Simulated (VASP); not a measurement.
# TiAu (P4/nmm) in VASP: further runs

TiAu is run at these levels: PBEsol, PBEsol+D3(BJ), BLYP+D3(BJ); tasks: single point, relaxation of cell and atoms.

Everything below comes from runs of VASP 6.6.1. Logs are shortened: lines on timing, memory, paths and dates and some standing lists are left out, and cuts for length are marked.

## Step 1: The cell of the first run

It takes space group P4/nmm (No. 129, tetragonal). Conventional cell: a = 3.296 Å, b = 3.296 Å, c = 6.044 Å, α = 90.00°, β = 90.00°, γ = 90.00°. Ti (site symmetry 4mm) has 6 Au at 2.70 to 3.05 Å and 8 Ti at 2.84 to 3.30 Å within 3.6 Å. Within 3.6 Å of Au (site symmetry 4mm) lie 6 Ti at 2.70 to 3.05 Å and 8 Au at 2.88 to 3.30 Å.

## Step 2: Single point, PBEsol

Input file INCAR:

```
  ALGO = Normal
  EDIFF = 1E-6
  ENCUT = 520
  GGA = PS
  ISIF = 2
  ISMEAR = 1
  LASPH = True
  LCHARG = False
  LREAL = False
  LWAVE = False
  NBANDS = 31
  NELM = 100
  PREC = Accurate
  SIGMA = 0.1
```

Input file KPOINTS:

```
k-points
0
Gamma
  6 6 4
```

Input file POSCAR:

```
TiAu
1.0
    3.2963515351      0.0000000000      0.0000000000
    0.0000000000      3.2963515351      0.0000000000
    0.0000000000      0.0000000000      6.0441930902
Ti Au
2 2
Direct
    0.0000000000      0.5000000000      0.8650953660
    0.5000000000      0.0000000000      0.1349046340
    0.0000000000      0.5000000000      0.3603320247
    0.5000000000      0.0000000000      0.6396679753
```

Potentials or basis: VASP PAW PBE potentials, release 64 (Ti_sv, Au).

Launch:

```sh
$ cat potpaw_PBE.64/Ti_sv/POTCAR potpaw_PBE.64/Au/POTCAR > POTCAR
$ mpirun -np 1 vasp_std > vasp.out
```

OUTCAR:

```text
EDIFF = 1E-6
   ENCUT = 520
   GGA = PS
   ISIF = 2
   ISMEAR = 1
   LASPH = True
   LREAL = False
   NELM = 100
   PREC = Accurate

 ion  position               nearest neighbor table
   1  0.000  0.500  0.865-   4 2.70   4 2.70   4 2.70   4 2.70   2 2.84   2 2.84   2 2.84   2 2.84
                             3 2.99   3 3.05
   2  0.500  0.000  0.135-   3 2.70   3 2.70   3 2.70   3 2.70   1 2.84   1 2.84   1 2.84   1 2.84
                             4 2.99   4 3.05
   3  0.000  0.500  0.360-   2 2.70   2 2.70   2 2.70   2 2.70   4 2.88   4 2.88   4 2.88   4 2.88
                             1 2.99   1 3.05
   4  0.500  0.000  0.640-   1 2.70   1 2.70   1 2.70   1 2.70   3 2.88   3 2.88   3 2.88   3 2.88
                             2 2.99   2 3.05

  LATTYP: Found a simple tetragonal cell.
 ALAT       =     3.2963515351
 C/A-ratio  =     1.8336008844

  Lattice vectors:

 A1 = (   3.2963515351,   0.0000000000,   0.0000000000)
 A2 = (   0.0000000000,   3.2963515351,   0.0000000000)
 A3 = (   0.0000000000,   0.0000000000,   6.0441930902)

Analysis of symmetry for initial positions (statically):
=====================================================================
 Subroutine PRICEL returns:
 Original cell was already a primitive cell.

 Routine SETGRP: Setting up the symmetry group for a
 simple tetragonal supercell.

 Subroutine GETGRP returns: Found 16 space group operations
 (whereof  8 operations were pure point group operations)
 out of a pool of 16 trial point group operations.

The static configuration has the point symmetry D_2d.
 The point group associated with its full space group is D_4h.

Analysis of symmetry for dynamics (positions and initial velocities):
=====================================================================
 Subroutine PRICEL returns:
 Original cell was already a primitive cell.

 Routine SETGRP: Setting up the symmetry group for a
 simple tetragonal supercell.

 Subroutine GETGRP returns: Found 16 space group operations
 (whereof  8 operations were pure point group operations)
 out of a pool of 16 trial point group operations.

The dynamic configuration has the point symmetry D_2d.
 The point group associated with its full space group is D_4h.

 Subroutine INISYM returns: Found 16 space group operations
 (whereof  8 operations are pure point group operations),
 and found     1 'primitive' translations

----------------------------------------------------------------------------------------

                                     Primitive cell

[... 90 lines left out ...]
   LSORBIT =      F    spin-orbit coupling
   LASPH  =      T    aspherical Exc in radial PAW
   ENCUT  =  520.0 eV  38.22 Ry    6.18 a.u.   6.13  6.13 11.24*2*pi/ulx,y,z
   NELM   =    100;   NELMIN=  2; NELMDL= -5     # of ELM steps
   EDIFF  = 0.1E-05   stopping-criterion for ELM
   LREAL  =      F    real-space projection
   EDIFFG = 0.1E-04   stopping-criterion for IOM
   NSW    =      0    number of steps for IOM
   IBRION =     -1    ionic relax: 0-MD 1-quasi-New 2-CG
   NFREE  =      0    steps in history (QN), initial steepest desc. (CG)
   ISIF   =      2    stress and relaxation
   ISYM   =      2    0-nonsym 1-usesym 2-fastsym
   POTIM  = 0.5000    time-step for ionic-motion
   TEBEG  =    0.0;   TEEND  =   0.0 temperature during run
   PSTRESS=    0.0 pullay stress
   NELECT =      46.0000    total number of electrons
   NUPDOWN=      -1.0000    fix difference up-down
   EMIN   =  10.00;   EMAX   =-10.00  energy-range for DOS
   EFERMI =   0.00;   METHOD = LEGACY
   ISMEAR =     1;   SIGMA  =   0.10  broadening in eV -4-tet -1-fermi 0-gaus
   EFERMI_NEDOS =   21; number of points for ismear=-14 and -15
   IALGO  =     38    algorithm
   IMIX   =      4    mixing-type and parameters
     AMIX     =   0.40;   BMIX     =  1.00
     AMIX_MAG =   1.60;   BMIX_MAG =  1.00
  volume/ion in A,a.u.               =      16.42       110.80
  Fermi-wavevector in a.u.,A,eV,Ry     =   1.453870  2.747416 28.759161  2.113739
  Thomas-Fermi vector in A             =   2.571087
   LORBIT       =      0    0 simple, 1 ext, 2 COOP (PROOUT), +10 PAW based schemes
   GGA     = PS    functional components
   LHFCALC =     F    Hartree Fock is set to
   AEXX    =    0.0000 exact exchange contribution
   IVDW    =     0    specifies the selected vdW correction
   LEPSILON=     F    determine dielectric tensor
   LRPA    =     F    only Hartree local field effects (RPA)
 non-spin polarized calculation
 Methfessel and Paxton  Order N= 1 SIGMA  =   0.10
  energy-cutoff  :      520.00
  volume of cell :       65.68
 maximum number of plane-waves:      1800
 NGX is ok and might be reduce to    28
   NGX = 13   NGY = 13   NGZ = 23

 number of electron      45.9999994 magnetization

 Free energy of the ion-electron system (eV)
  ---------------------------------------------------
  ext. energy  EPLUGINS =         0.00000000
  ---------------------------------------------------
  free energy    TOTEN  =       -26.42349446 eV

  energy without entropy =      -26.42499899  energy(sigma->0) =      -26.42399597

 E-fermi :   9.5745     XC(G=0): -12.5256

 val. band max:        9.5730123153   @ k =   0.3333   0.3333   0.2500
 cond. band min:       9.6581549514   @ k =   0.5000   0.0000   0.2500
 fundamental gap:      0.0851426361
 Fermi energy:         9.5744915154

 k-point     1 :       0.0000    0.0000    0.0000
  band No.  band energies     occupation
      1     -47.2615      2.00000
      2     -47.1576      2.00000
      3     -23.7181      2.00000
      4     -23.5953      2.00000
      5     -23.5953      2.00000
      6     -23.5082      2.00000
[... 805 lines left out ...]
     30      12.3462      0.00000
     31      12.4831      0.00000

 [... further k-points ...]
[... 5 lines left out ...]
  --------------------------------------------------------------------------------------
  -------------------------------------------------------------------------------------
  Total       -0.0490072     -0.0490072     -0.1456439      0.0000000      0.0000000      0.0000000
  in kB       -1.1955419     -1.1955419     -3.5530193      0.0000000      0.0000000      0.0000000
  external PRESSURE =      -1.9813677 kB  Pullay stress =       0.0000000 kB

 VOLUME and BASIS-vectors are now :
 -----------------------------------------------------------------------------
  energy-cutoff  :      520.00
  volume of cell :       65.68
      direct lattice vectors                 reciprocal lattice vectors
     3.296351535  0.000000000  0.000000000     0.303365703  0.000000000  0.000000000
     0.000000000  3.296351535  0.000000000     0.000000000  0.303365703  0.000000000
     0.000000000  0.000000000  6.044193090     0.000000000  0.000000000  0.165448057

 POSITION                                       TOTAL-FORCE (eV/Angst)
 -----------------------------------------------------------------------------------
      0.00000      1.64818      5.22880         0.000000      0.000000     -0.009706
      1.64818      0.00000      0.81539         0.000000      0.000000      0.009706
      0.00000      1.64818      2.17792        -0.000000      0.000000     -0.007851
      1.64818      0.00000      3.86628         0.000000      0.000000      0.007851
 -----------------------------------------------------------------------------------
    total drift:                                0.000000      0.000000     -0.000000

  FREE ENERGIE OF THE ION-ELECTRON SYSTEM (eV)
  ---------------------------------------------------
  free  energy   TOTEN  =       -26.4234944560 eV

  energy  without entropy=      -26.4249989938  energy(sigma->0) =      -26.42399597
```

Run time: 59 s. Hardware: 1 thread of Intel Xeon 6975P-C, shared host; peak memory 0.22 GiB.

What came out:

| Quantity | Value |
| --- | --- |
| Free energy | -26.4235 eV |
| Pressure | -0.2 GPa |
| Largest force | 0.010 eV/Å |
| Band gap on the k mesh | zero (band 23 reaches 10.24 eV, above the bottom of band 24 at 8.74 eV) |

Forces on the atoms (eV/Å):
```
Ti   0.000  0.000 -0.010
Ti   0.000  0.000  0.010
Au   0.000  0.000 -0.008
Au   0.000  0.000  0.008
```

Caveat: the PAW data sets were made with another functional, which shifts forces and pressure a little; spin-orbit coupling is left out, which moves the levels of the heavy elements.

## Step 3: Relaxation of cell and atoms, PBEsol+D3(BJ)

This run uses another cell than the first one, of 16.84 Å³/atom, 1.026 times its volume.

Input file INCAR:

```
SYSTEM = TiAu
PREC = Accurate
ENCUT = 600
EDIFF = 1E-6
ISMEAR = 1
SIGMA = 0.1
LREAL = .False.
LASPH = .True.
NELM = 60
ALGO = Normal
ISIF = 3
LWAVE = .False.
LCHARG = .False.
GGA = PS
IVDW = 12
IBRION = 2
NSW = 100
EDIFFG = -0.01
```

Input file KPOINTS:

```
regular mesh
0
Gamma
  6 6 4
  0 0 0
```

Input file POSCAR:

```
TiAu
1.0
    3.3222621800      0.0000000000      0.0000000000
    0.0000000000      3.3222621800      0.0000000000
    0.0000000000      0.0000000000      6.1029219600
Ti Au
2 2
Direct
    0.0000000000      0.5000000000      0.8644988506
    0.5000000000      0.0000000000      0.1355011494
    0.0000000000      0.5000000000      0.3603448503
    0.5000000000      0.0000000000      0.6396551497
```

Potentials or basis: VASP PAW PBE potentials, release 64 (Ti_sv, Au).

Launch:

```sh
$ cat potpaw_PBE.64/Ti_sv/POTCAR potpaw_PBE.64/Au/POTCAR > POTCAR
$ mpirun -np 1 vasp_std > vasp.out
```

Wall time 6 min (1 thread of Intel Xeon 6975P-C, shared host); peak memory 0.25 GiB.

The run converged. Its results:

```yaml
Free_energy: -29.0463 eV
Relaxed_volume: 15.78 Å³/atom
Relaxed_cell: a = 3.255 Å, b = 3.255 Å, c = 5.960 Å, α = 90.00°, β = 90.00°, γ = 90.00°
Space_group_after_relaxing_to_0.05_Å: P4/nmm (No. 129)
Energy_gained_by_relaxing: 35.3 meV/atom
Ionic_steps: 9
Pressure_after_relaxing: 0.0 GPa
Largest_force_after_relaxing: 0.003 eV/Å
Band_gap_on_the_k_mesh: zero (band 23 reaches 10.82 eV, above the bottom of band 24 at 9.26 eV)
Dispersion_energy_per_atom: -0.668 eV
```

Forces on the atoms (eV/Å):
```
Ti   0.000  0.000  0.003
Ti   0.000  0.000 -0.003
Au   0.000  0.000  0.002
Au   0.000  0.000 -0.002
```

Stress tensor (GPa, compression positive):
```
-0.05  0.00  0.00
 0.00 -0.05  0.00
 0.00  0.00  0.06
```

The path:
| step | energy change (eV) | largest force (eV/Å) | pressure (GPa) | volume (Å³) |
| --- | --- | --- | --- | --- |
| 1 | 0.0000 | 0.0368 | -10.06 | 67.36 |
| 2 | 0.2011 | 0.5666 | 21.27 | 57.57 |
| 3 | -0.1394 | 0.1721 | -0.29 | 63.28 |
| 4 | -0.1395 | 0.1767 | -0.03 | 63.19 |
| 5 | -0.1394 | 0.1809 | 0.21 | 63.11 |
| 6 | -0.1413 | 0.0253 | 0.21 | 63.06 |
| 7 | -0.1413 | 0.0072 | 0.22 | 63.05 |
| 8 | -0.1412 | 0.0019 | -0.30 | 63.23 |
| 9 | -0.1413 | 0.0032 | -0.01 | 63.13 |

Final structure:
```cif
data_structure
_symmetry_space_group_name_H-M 'P 1'
_symmetry_Int_Tables_number 1
_cell_length_a 3.2546
_cell_length_b 3.2546
_cell_length_c 5.9602
_cell_angle_alpha 90.000
_cell_angle_beta 90.000
_cell_angle_gamma 90.000
_cell_volume 63.13
loop_
_atom_site_label
_atom_site_type_symbol
_atom_site_fract_x
_atom_site_fract_y
_atom_site_fract_z
_atom_site_occupancy
Ti1 Ti 0.00000 0.50000 0.86593 1
Ti2 Ti 0.50000 0.00000 0.13407 1
Au1 Au 0.00000 0.50000 0.36074 1
Au2 Au 0.50000 0.00000 0.63926 1
```

Levels at points of the mesh, in eV from the Fermi level:
```csv
k point,band 19,band 20,band 21,band 22,band 23,band 24,band 25,band 26,band 27
"(0.00, 0.00, 0.00)",-4.17,-3.86,-2.20,-1.07,0.52,0.52,1.37,1.51,2.35
"(0.50, 0.00, 0.00)",-2.85,-2.85,-0.97,-0.97,0.24,0.24,0.60,0.60,1.74
"(0.50, 0.50, 0.00)",-2.20,-2.20,-1.41,-1.41,-0.22,-0.22,1.83,1.83,2.07
"(0.00, 0.00, 0.50)",-4.06,-3.92,-1.44,-0.82,0.69,0.69,1.37,1.47,1.47
"(0.50, 0.00, 0.50)",-3.11,-3.11,-1.79,-1.79,0.14,0.14,0.74,0.74,1.63
"(0.50, 0.50, 0.50)",-2.38,-2.38,-1.59,-1.59,-0.87,-0.87,1.49,1.49,2.66
```

Caveat: the PAW data sets were made with another functional, which shifts forces and pressure a little; spin-orbit coupling is left out, which moves the levels of the heavy elements; pairwise dispersion overbinds metals, which lowers pressure and volume.

[end of part 1 of 2]
